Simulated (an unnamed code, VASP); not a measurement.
## Cross-check of InSe between VASP and the unnamed code

One calculation is typed for both programs; each brings its own data sets and cutoff. How far apart do they land? The cell is taken from a series of VASP runs on this material, whose earlier steps may have relaxed, scaled or displaced it; both programs get it as it stands.

Main program and level: unnamed code; plane waves, with VASP 6.6.1 beside it; relaxation of cell and atoms at PBEsol with D3(BJ).

## 1. The structure

It takes space group R3m (No. 160, trigonal). Conventional cell: a = 3.966 Å, b = 3.966 Å, c = 24.155 Å, α = 90.00°, β = 90.00°, γ = 120.00°. In has 3 Se at 2.63 Å and 1 In at 2.75 Å nearest. Nearest to Se lie 3 In at 2.63 Å. Nearest to Se lie 3 In at 2.63 Å. Farther neighbours and most contacts between anions are not listed.

## 2. VASP: relaxation of cell and atoms, PBEsol with D3(BJ)

The relaxed volume is the usual yardstick between codes: its relative difference is about their pressure difference at one cell divided by the bulk modulus.

Lines of VASP's logs that name or quote its potential files are left out.

The input, INCAR:

```
SYSTEM = InSe
PREC = Accurate
ENCUT = 450
EDIFF = 1E-06
NELM = 100
ISMEAR = 0
SIGMA = 0.03
LREAL = .FALSE.
ALGO = Normal
GGA = PS
IVDW = 12
NBANDS = 25
LORBIT = 11
LWAVE = .FALSE.
LCHARG = .FALSE.
KPAR = 8
IBRION = 2
NSW = 50
ISIF = 3
EDIFFG = -0.006
```

The input, POSCAR:

```
InSe
1.0
    1.9827988414      1.1447694449      8.0517382199
   -1.9827988414      1.1447694449      8.0517382199
    0.0000000000     -2.2895388897      8.0517382199
In Se
2 2
Direct
    0.8869855437      0.8869855437      0.8869855437
    0.0007828636      0.0007828636      0.0007828636
    0.1670559558      0.1670559558      0.1670559558
    0.3874756369      0.3874756369      0.3874756369
```

The input, KPOINTS:

```
Automatic mesh
0
Gamma
6 6 6
0 0 0
```

The projector-augmented-wave data sets are In_d and Se (PBE family, release 64).

Run with:

```sh
mpirun -np 8 vasp_std
```

Numbers of over 12 decimals in the logs are rounded to 6 here.

Log:

```text
[banner, memory and clock lines left out]
running    8 mpi-ranks, on    1 nodes
 distrk:  each k-point on    1 cores,    8 groups
 distr:  one band on    1 cores,    1 groups

 POSCAR found type information on POSCAR InSe
 POSCAR found :  2 types and       4 ions
|                                                                             |
|           W    W    AA    RRRRR   N    N  II  N    N   GGGG   !!!           |
|           W    W   A  A   R    R  NN   N  II  NN   N  G    G  !!!           |
|           W    W  A    A  R    R  N N  N  II  N N  N  G       !!!           |
|           W WW W  AAAAAA  RRRRR   N  N N  II  N  N N  G  GGG   !            |
|           WW  WW  A    A  R   R   N   NN  II  N   NN  G    G                |
|           W    W  A    A  R    R  N    N  II  N    N   GGGG   !!!           |
|                                                                             |
|     For optimal performance we recommend to set                             |
|       NCORE = 2 up to number-of-cores-per-socket                            |
|     NCORE specifies how many cores store one orbital (NPAR=cpu/NCORE).      |
|     This setting can greatly improve the performance of VASP for DFT.       |
|     The default, NCORE=1 might be grossly inefficient on modern             |
|     multi-core architectures or massively parallel machines. Do your        |
|     Unfortunately you need to use the default for GW and RPA                |
|     calculations (for HF NCORE is supported but not extensively tested      |
|     yet).                                                                   |
|                                                                             |

|                                                                             |
|               ----> ADVICE to this user running VASP <----                  |
|                                                                             |
|     You enforced a specific xc type in the INCAR file but a different       |
|     [... a line on the potential file left out ...]
|     I HOPE YOU KNOW WHAT YOU ARE DOING!                                     |
|                                                                             |

 LDA part: xc-table for (Slater+PW92), standard interpolation
 POSCAR, INCAR and KPOINTS ok, starting setup
 FFT: planning ... GRIDC
 FFT: planning ... GRID_SOFT
 FFT: planning ... GRID
 WAVECAR not read
 entering main loop
       N       E                     dE             d eps       ncg     rms          rms(c)
DAV:   1     0.319425544642E+03    0.31943E+03   -0.16278E+04  1600   0.155E+03
DAV:   2     0.192437513543E+02   -0.30018E+03   -0.29387E+03  1635   0.382E+02
DAV:   3    -0.146244198823E+02   -0.33868E+02   -0.33069E+02  2065   0.143E+02
DAV:   4    -0.159521993950E+02   -0.13278E+01   -0.13252E+01  1823   0.305E+01
DAV:   5    -0.160111246060E+02   -0.58925E-01   -0.58919E-01  2565   0.596E+00    0.679E+00
DAV:   6    -0.155863267121E+02    0.42480E+00   -0.93186E-01  2178   0.168E+01    0.411E+00
DAV:   7    -0.155529067003E+02    0.33420E-01   -0.34023E-01  2278   0.478E+00    0.111E+00
DAV:   8    -0.155494607061E+02    0.34460E-02   -0.30297E-02  2428   0.201E+00    0.584E-01
DAV:   9    -0.155494045201E+02    0.56186E-04   -0.46135E-03  1889   0.466E-01    0.140E-01
DAV:  10    -0.155494114451E+02   -0.69250E-05   -0.30380E-04  2421   0.143E-01    0.693E-02
DAV:  11    -0.155494583350E+02   -0.46890E-04   -0.10654E-04  1940   0.102E-01    0.182E-02
DAV:  12    -0.155494546672E+02    0.36677E-05   -0.13868E-05  2550   0.490E-02    0.125E-02
DAV:  13    -0.155494559700E+02   -0.13028E-05   -0.26607E-06  1468   0.999E-03    0.664E-03
DAV:  14    -0.155494562747E+02   -0.30470E-06   -0.10423E-06  1176   0.149E-02
   1 F= -.16785465E+02 E0= -.16785465E+02  d E =-.167855E+02
 curvature:   0.00 expect dE= 0.000E+00 dE for cont linesearch  0.000E+00
 trial: gam= 0.00000 g(F)=  0.212E-06 g(S)=  0.605E-05 ort = 0.000E+00 (trialstep = 0.100E+01)
 search vector abs. value=  0.626E-05
 reached required accuracy - stopping structural energy minimisation
```

Parts of OUTCAR (step 2):

```text
ion  position               nearest neighbor table
   1  0.887  0.887  0.887-   3 2.63   3 2.63   3 2.63   2 2.75
   2  0.001  0.001  0.001-   4 2.63   4 2.63   4 2.63   1 2.75
   3  0.167  0.167  0.167-   1 2.63   1 2.63   1 2.63
   4  0.387  0.387  0.387-   2 2.63   2 2.63   2 2.63

  LATTYP: Found a trigonal (rhomboedric) cell.
 ALAT       =     8.3709304554
 COS(alpha) =     0.8877878610

 Subroutine GETGRP returns: Found  6 space group operations
 (whereof  6 operations were pure point group operations)

The static configuration has the point symmetry C_3v.

 Found     32 irreducible k-points:

   k-points           NKPTS =     32   k-points in BZ     NKDIM =     32   number of bands    NBANDS=     25

   dimension x,y,z NGX =    60 NGY =   60 NGZ =   60
   dimension x,y,z NGXF=   120 NGYF=  120 NGZF=  120

   ENCUT  =  450.0 eV  33.07 Ry    5.75 a.u.  14.48 14.48 14.48*2*pi/ulx,y,z

   NELECT =      38.0000    total number of electrons

 k-points in reciprocal lattice and weights: Automatic mesh
   0.00000000  0.00000000  0.00000000       0.005
   0.16666667 -0.00000000 -0.00000000       0.028
   0.33333333  0.00000000 -0.00000000       0.028
   0.50000000 -0.00000000 -0.00000000       0.014
   0.16666667  0.16666667  0.00000000       0.028
   0.33333333  0.16666667 -0.00000000       0.056
   0.50000000  0.16666667 -0.00000000       0.056
  -0.33333333  0.16666667  0.00000000       0.056
  -0.16666667  0.16666667  0.00000000       0.028
[...]
-0.33333333  0.50000000  0.33333333       0.028
   0.50000000  0.50000000  0.50000000       0.005

 average (electrostatic) potential at core
       1 -96.4214       2 -96.4251       3 -53.4662       4 -53.4665

 E-fermi :   4.8747

 k-point     1 :       0.0000    0.0000    0.0000
  band No.  band energies     occupation
    ...
     15       2.8351      2.00000
     16       3.2122      2.00000
     17       3.2122      2.00000
     18       3.4558      2.00000
     19       3.4558      2.00000
     20       6.6062      0.00000
     21       6.7475      0.00000
     22       8.9704      0.00000
     23       8.9704      0.00000
     24       9.5621      0.00000
    ...

 k-point     2 :       0.1667   -0.0000   -0.0000
  band No.  band energies     occupation
    ...
     15       1.7392      2.00000
     16       2.8409      2.00000
     17       2.8596      2.00000
     18       3.1817      2.00000
     19       3.5004      2.00000
     20       6.8580      0.00000
     21       7.3140      0.00000
     22       8.3488      0.00000
     23       9.0416      0.00000
     24       9.1944      0.00000
    ...

 k-point     3 :       0.3333    0.0000   -0.0000
  band No.  band energies     occupation
    ...
     15       0.4395      2.00000
     16       2.3231      2.00000
     17       2.5735      2.00000
     18       2.6615      2.00000
     19       3.3075      2.00000
     20       5.9644      0.00000
     21       6.7101      0.00000
     22       8.2571      0.00000
     23       8.8958      0.00000
     24       9.3956      0.00000
    ...

 Edisp (eV)   -1.23601

  Total       0.00492     0.00492     0.02129     0.00000     0.00000     0.00000
  in kB       0.07187     0.07187     0.31108     0.00000     0.00000     0.00000
  external pressure =        0.15 kB  Pullay stress =        0.00 kB

  energy-cutoff  :      450.00
  volume of cell :      109.66
      direct lattice vectors                 reciprocal lattice vectors
     1.982798841  1.144769445  8.051738220     0.252168798  0.145589723  0.041398928
    -1.982798841  1.144769445  8.051738220    -0.252168798  0.145589723  0.041398928
     0.000000000 -2.289538890  8.051738220     0.000000000 -0.291179447  0.041398928

 POSITION                                       TOTAL-FORCE (eV/Angst)
 -----------------------------------------------------------------------------------
      0.00000      0.00000     21.42533         0.000000      0.000000      0.000386
      0.00000      0.00000      0.01891         0.000000     -0.000000     -0.001613
      0.00000      0.00000      4.03527         0.000000      0.000000      0.001281
      0.00000      0.00000      9.35956         0.000000     -0.000000     -0.000053
 -----------------------------------------------------------------------------------
    total drift:                                0.000000      0.000000      0.000153

  FREE ENERGIE OF THE ION-ELECTRON SYSTEM (eV)
  ---------------------------------------------------
  free  energy   TOTEN  =       -16.7854653573 eV

  energy  without entropy=      -16.7854653573  energy(sigma->0) =      -16.78546536

 reached required accuracy - stopping structural energy minimisation

 total charge
# of ion       s       p       d       tot
------------------------------------------
    1        0.860   0.699   9.887  11.446
    2        0.860   0.696   9.887  11.443
    3        1.477   2.331   0.027   3.834
    4        1.478   2.330   0.026   3.833
--------------------------------------------------
tot          4.675   6.054  19.828  30.557

[... 3 further parts left out ...]
```

CONTCAR:

```
InSe
   1.00000000000000
     1.9827988414000000    1.1447694449000001    8.0517382199000007
    -1.9827988414000000    1.1447694449000001    8.0517382199000007
     0.0000000000000000   -2.2895388897000002    8.0517382199000007
  In              Se
     2     2
Direct
     0.8869855436999998    0.8869855436999998    0.8869855436999998
     0.0007828636000013    0.0007828636000013    0.0007828636000013
     0.1670559558000022    0.1670559558000022    0.1670559558000022
     0.3874756368999996    0.3874756368999996    0.3874756368999996
```

The run keeps the 6 symmetry operations of its start, so it cannot find a distortion of lower symmetry.

[end of part 1 of 2]

[Lines on the potential files, build, host, timing and source positions are cut from VASP's logs without a mark.]

[Logs are printed without paths, hosts, clocks, repeated set-up lines and the standing remarks that a program may print on its own settings, such as how far it seeks lower states.]

[Hosts, paths, dates, database ids (printed as entryN), source tags and the programs' standing remarks are cut or masked in the printed files.]
